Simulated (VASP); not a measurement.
# TiRh (P4/mmm) in VASP: further runs, part 2 of 2

VASP 6.6.1.

### 3 Single point, r2SCAN

This run uses another cell than the first one, of 16.22 Å³/atom.

The input, POSCAR:

```
TiRh
1.0
    3.0964000000      0.0000000000      0.0000000000
    0.0000000000      3.0964000000      0.0000000000
    0.0000000000      0.0000000000      3.3842943333
Ti Rh
1 1
Direct
    0.5000000000      0.5000000000      0.5000000000
    0.0000000000      0.0000000000      0.0000000000
```

The input, INCAR.step1:

```
SYSTEM = TiRh
PREC = Accurate
ENCUT = 520
ISMEAR = 1
SIGMA = 0.2
LREAL = .False.
LASPH = .True.
NELM = 80
NBANDS = 20
GGA = PE
ALGO = Normal
EDIFF = 1E-4
LWAVE = .True.
LCHARG = .False.
```

The input, INCAR.step2:

```
SYSTEM = TiRh
PREC = Accurate
ENCUT = 520
EDIFF = 1E-7
ISMEAR = 1
SIGMA = 0.2
LREAL = .False.
LASPH = .True.
NELM = 80
ALGO = Normal
ISIF = 2
LWAVE = .False.
LCHARG = .True.
METAGGA = R2SCAN
LMIXTAU = .True.
LELF = .True.
LVHAR = .True.
NBANDS = 20
ISTART = 1
```

The input, KPOINTS:

```
Automatic mesh
0
Gamma
  16 16 14
  0 0 0
```

Potentials or basis: VASP PAW PBE potentials, release 64 (Ti_sv, Rh_pv).

Launch:

```sh
cat potpaw_PBE.64/Ti_sv/POTCAR potpaw_PBE.64/Rh_pv/POTCAR > POTCAR
cp INCAR.step1 INCAR
mpirun -np 1 vasp_std > vasp.out
cp INCAR.step2 INCAR
mpirun -np 1 vasp_std > vasp.out
```

OUTCAR:

```text
SYSTEM = TiRh
   PREC = Accurate
   ENCUT = 520
   EDIFF = 1E-7
   ISMEAR = 1
   LREAL = .False.
   LASPH = .True.
   NELM = 80
   ISIF = 2
   METAGGA = R2SCAN
   ISTART = 1

 ion  position               nearest neighbor table
   1  0.500  0.500  0.500-   2 2.77   2 2.77   2 2.77   2 2.77   2 2.77   2 2.77   2 2.77   2 2.77

   2  0.000  0.000  0.000-   1 2.77   1 2.77   1 2.77   1 2.77   1 2.77   1 2.77   1 2.77   1 2.77

  LATTYP: Found a simple tetragonal cell.
 ALAT       =     3.0964000000
 C/A-ratio  =     1.0929771132

  Lattice vectors:

 A1 = (   3.0964000000,   0.0000000000,   0.0000000000)
 A2 = (   0.0000000000,   3.0964000000,   0.0000000000)
 A3 = (   0.0000000000,   0.0000000000,   3.3842943333)

Analysis of symmetry for initial positions (statically):
=====================================================================
 Subroutine PRICEL returns:
 Original cell was already a primitive cell.

 Routine SETGRP: Setting up the symmetry group for a
 simple tetragonal supercell.

 Subroutine GETGRP returns: Found 16 space group operations
 (whereof 16 operations were pure point group operations)
 out of a pool of 16 trial point group operations.

The static configuration has the point symmetry D_4h.

Analysis of symmetry for dynamics (positions and initial velocities):
=====================================================================
 Subroutine PRICEL returns:
 Original cell was already a primitive cell.

 Routine SETGRP: Setting up the symmetry group for a
 simple tetragonal supercell.

 Subroutine GETGRP returns: Found 16 space group operations
 (whereof 16 operations were pure point group operations)
 out of a pool of 16 trial point group operations.

The dynamic configuration has the point symmetry D_4h.

 Subroutine INISYM returns: Found 16 space group operations
 (whereof 16 operations are pure point group operations),
 and found     1 'primitive' translations

[... 112 lines left out ...]
   IMIX   =      4    mixing-type and parameters
     AMIX     =   0.40;   BMIX     =  1.00
     AMIX_MAG =   1.60;   BMIX_MAG =  1.00
  volume/ion in A,a.u.               =      16.22       109.48
  Fermi-wavevector in a.u.,A,eV,Ry     =   1.539815  2.909829 32.259843  2.371032
  Thomas-Fermi vector in A             =   2.645990
   LORBIT       =      0    0 simple, 1 ext, 2 COOP (PROOUT), +10 PAW based schemes
   METAGGA = R2SCAN    functional components
   LHFCALC =     F    Hartree Fock is set to
   AEXX    =    0.0000 exact exchange contribution
   IVDW    =     0    specifies the selected vdW correction
   LEPSILON=     F    determine dielectric tensor
   LRPA    =     F    only Hartree local field effects (RPA)
 non-spin polarized calculation
 Methfessel and Paxton  Order N= 1 SIGMA  =   0.20
  energy-cutoff  :      520.00
  volume of cell :       32.45
 maximum number of plane-waves:       896
 NGX is ok and might be reduce to    24
   NGX = 11   NGY = 11   NGZ = 13

 number of electron      27.0000014 magnetization

 Free energy of the ion-electron system (eV)
  ---------------------------------------------------
  ext. energy  EPLUGINS =         0.00000000
  ---------------------------------------------------
  free energy    TOTEN  =       -38.52499725 eV

  energy without entropy =      -38.52234306  energy(sigma->0) =      -38.52411252

 E-fermi :   9.6434     XC(G=0): -13.4506

 val. band max:        9.6405184894   @ k =   0.5000   0.1250   0.2857
 cond. band min:       9.6436681664   @ k =   0.3125   0.0000   0.1429
 fundamental gap:      0.0031496770
 Fermi energy:         9.6434234860

 k-point     1 :       0.0000    0.0000    0.0000
  band No.  band energies     occupation
      1     -50.5248      2.00000
      2     -38.4454      2.00000
      3     -38.4433      2.00000
      4     -38.4433      2.00000
      5     -25.6422      2.00000
      6     -25.5871      2.00000
[... 541 lines left out ...]
     19      12.9044     -0.00000
     20      23.1794      0.00000

 [... further k-points ...]

------------------------ aborting loop because EDIFF is reached ----------------------------------------

  FORCE on cell =-STRESS in cart. coord.  units (eV):
  Direction    XX          YY          ZZ          XY          YZ          ZX
  --------------------------------------------------------------------------------------
  -------------------------------------------------------------------------------------
  Total       -3.2809693     -3.2809693     -2.8153634      0.0000000      0.0000000      0.0000000
  in kB     -162.0057799   -162.0057799   -139.0153622      0.0000000      0.0000000      0.0000000
  external PRESSURE =    -154.3423074 kB  Pullay stress =       0.0000000 kB

 VOLUME and BASIS-vectors are now :
 -----------------------------------------------------------------------------
  energy-cutoff  :      520.00
  volume of cell :       32.45
      direct lattice vectors                 reciprocal lattice vectors
     3.096400000  0.000000000  0.000000000     0.322955690  0.000000000  0.000000000
     0.000000000  3.096400000  0.000000000     0.000000000  0.322955690  0.000000000
     0.000000000  0.000000000  3.384294333     0.000000000  0.000000000  0.295482574

 POSITION                                       TOTAL-FORCE (eV/Angst)
 -----------------------------------------------------------------------------------
      1.54820      1.54820      1.69215         0.000000      0.000000      0.000000
      0.00000      0.00000      0.00000         0.000000      0.000000      0.000000
 -----------------------------------------------------------------------------------
    total drift:                                0.000000      0.000000     -0.000000

  FREE ENERGIE OF THE ION-ELECTRON SYSTEM (eV)
  ---------------------------------------------------
  free  energy   TOTEN  =       -38.5249972490 eV

  energy  without entropy=      -38.5223430592  energy(sigma->0) =      -38.52411252
```

OSZICAR.step1:

```text
N       E                     dE             d eps       ncg     rms          rms(c)
DAV:   1     0.300212288176E+03    0.30021E+03   -0.15002E+04 14448   0.158E+03
DAV:   2     0.449419540790E+00   -0.29976E+03   -0.29144E+03 15052   0.471E+02
DAV:   3    -0.182090774250E+02   -0.18658E+02   -0.18328E+02 23852   0.109E+02
DAV:   4    -0.189584826357E+02   -0.74941E+00   -0.74628E+00 17356   0.166E+01
DAV:   5    -0.189833824178E+02   -0.24900E-01   -0.24898E-01 19228   0.253E+00    0.110E+01
DAV:   6    -0.188917717008E+02    0.91611E-01   -0.24139E+01 15132   0.341E+01    0.169E+01
DAV:   7    -0.168145699746E+02    0.20772E+01   -0.24616E+01 17096   0.300E+01    0.439E+00
DAV:   8    -0.164552178146E+02    0.35935E+00   -0.10919E+00 16664   0.812E+00    0.115E+00
DAV:   9    -0.164624932131E+02   -0.72754E-02   -0.12176E-01 18584   0.217E+00    0.987E-01
DAV:  10    -0.164561677991E+02    0.63254E-02   -0.45671E-02 16348   0.179E+00    0.152E-01
DAV:  11    -0.164565594780E+02   -0.39168E-03   -0.21580E-03 16488   0.382E-01    0.176E-01
DAV:  12    -0.164561904402E+02    0.36904E-03   -0.10006E-03 15208   0.203E-01    0.465E-02
DAV:  13    -0.164561642304E+02    0.26210E-04   -0.54552E-05  7812   0.530E-02
   1 F= -.16456164E+02 E0= -.16455630E+02  d E =-.160338E-02
```

Wall time 31 min (1 thread of Oxide Virtual Turin-like, shared host); peak memory 0.31 GiB.

What came out:

- Free energy: -38.5250 eV
- Pressure: -15.4 GPa
- Band gap on the k mesh: zero (an odd number of electrons rules out a gap without spin polarisation)

Stress tensor (GPa, compression positive):
```
-16.20   0.00   0.00
  0.00 -16.20   0.00
  0.00   0.00 -13.90
```

Caveat: the cell stands under tension; the PAW data sets were made with another functional, which shifts forces and pressure a little.

### 4 Single point, r2SCAN

This run uses another cell than the first one, of 16.23 Å³/atom.

The input, POSCAR:

```
TiRh
1.0
    3.0227000000      0.0000000000      0.0000000000
    0.0000000000      3.0227000000      0.0000000000
    0.0000000000      0.0000000000      3.5535000000
Ti Rh
1 1
Direct
    0.5000000000      0.5000000000      0.5000000000
    0.0000000000      0.0000000000      0.0000000000
```

INCAR.step1, as its differences from that of step 3:

```diff
@@ -7,3 +7,3 @@
 LASPH = .True.
-NELM = 80
+NELM = 100
 NBANDS = 20
```

The input, INCAR.step2:

```
SYSTEM = TiRh
PREC = Accurate
ENCUT = 520
EDIFF = 1E-6
ISMEAR = 1
SIGMA = 0.2
LREAL = .False.
LASPH = .True.
NELM = 100
ALGO = Normal
ISIF = 2
LWAVE = .False.
LCHARG = .False.
METAGGA = R2SCAN
LMIXTAU = .True.
NBANDS = 20
ISTART = 1
```

KPOINTS is that of step 3.

Launch:

```sh
cat potpaw_PBE.64/Ti_sv/POTCAR potpaw_PBE.64/Rh_pv/POTCAR > POTCAR
cp INCAR.step1 INCAR
mpirun -np 1 vasp_std > vasp.out
cp INCAR.step2 INCAR
mpirun -np 1 vasp_std > vasp.out
```

Run time: 22 min. Hardware: 1 thread of Oxide Virtual Turin-like, shared host; peak memory 0.3 GiB.

It converged, with:

- Free energy: -38.5291 eV
- Pressure: -15.8 GPa
- Band gap on the k mesh: zero (an odd number of electrons rules out a gap without spin polarisation)

Stress tensor (GPa, compression positive):
```
-15.09   0.00   0.00
  0.00 -15.09   0.00
  0.00   0.00 -17.19
```

Levels at points of the mesh, in eV from the Fermi level:
```tsv
k point	band 11	band 12	band 13	band 14	band 15	band 16
(0.00, 0.00, 0.00)	-2.26	-2.26	-1.46	0.23	1.32	2.42
(0.50, 0.00, 0.00)	-3.04	-2.23	-1.55	-0.59	-0.30	0.78
(0.50, 0.50, 0.00)	-4.00	-0.17	0.87	1.54	1.54	2.18
(0.00, 0.00, 0.50)	-2.02	-2.02	-1.18	-1.05	-0.84	0.96
(0.50, 0.00, 0.50)	-2.71	-1.48	0.32	0.37	0.43	0.65
(0.50, 0.50, 0.50)	-1.94	-1.34	-1.34	-1.01	-0.16	2.17
```

Caveat: the cell stands under tension; the PAW data sets were made with another functional, which shifts forces and pressure a little.

### 5 Summary

| cell | gap on the mesh (eV) | pressure (GPa) |
| --- | --- | --- |
| a = 3.023, b = 3.023, c = 3.469 Å, 2 atoms | none | -12.3 |
| a = 3.096, b = 3.096, c = 3.384 Å, 2 atoms | none | -15.4 |
| a = 3.023, b = 3.023, c = 3.554 Å, 2 atoms | none | -15.8 |

Alike in all rows: task single point; level r2SCAN; potentials or basis VASP PAW PBE potentials, release 64 (Ti_sv, Rh_pv); no spin polarisation; k mesh 16 × 16 × 14; cutoff (eV) 520; smearing methfessel-paxton 0.2 eV.

Caveats: the cell stands under tension; the PAW data sets were made with another functional, which shifts forces and pressure a little.

Absolute energies hang on the potentials; compare differences alone.
